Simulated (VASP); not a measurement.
YZn, 2 atoms in the cell. It takes space group Pm-3m (No. 221, cubic). The conventional cell has a = 3.560 Å, b = 3.560 Å, c = 3.560 Å, α = 90.00°, β = 90.00°, γ = 90.00°. Around Y (site symmetry m-3m) lie 8 Zn at 3.08 Å. Around Zn (site symmetry m-3m) lie 8 Y at 3.08 Å. 

| Property | Result |
| --- | --- |
| Program | VASP 6.6.1 |
| Task | single point |
| Functional | PBE |
| Potentials or basis | VASP PAW PBE potentials, release 64 (Y_sv, Zn) |
| Cutoff | 520 eV |
| k mesh | 7 × 7 × 7 |
| Occupations | fermi-dirac, width 0.1 eV |
| Spin | no spin polarisation |
| Dipole correction | no |
| Further INCAR settings | ALGO = Normal; EDIFF = 1e-06; NBANDS = 18 |

Potentials or basis: VASP PAW PBE potentials, release 64 (Y_sv, Zn).

Command:

```sh
$ cat potpaw_PBE.64/Y_sv/POTCAR potpaw_PBE.64/Zn/POTCAR > POTCAR
$ mpirun -np 1 vasp_std > vasp.out
```

Hardware: 1 thread of Intel(R) Xeon(R) Platinum 8488C (Sapphire Rapids), on a shared host.

Task: Estimate the wall time of this run.

Result: It took 14 s on 1 thread of Intel(R) Xeon(R) Platinum 8488C (Sapphire Rapids), on a shared host, peak memory 0.17 GiB. Counts: scf iterations 13, k points 20.
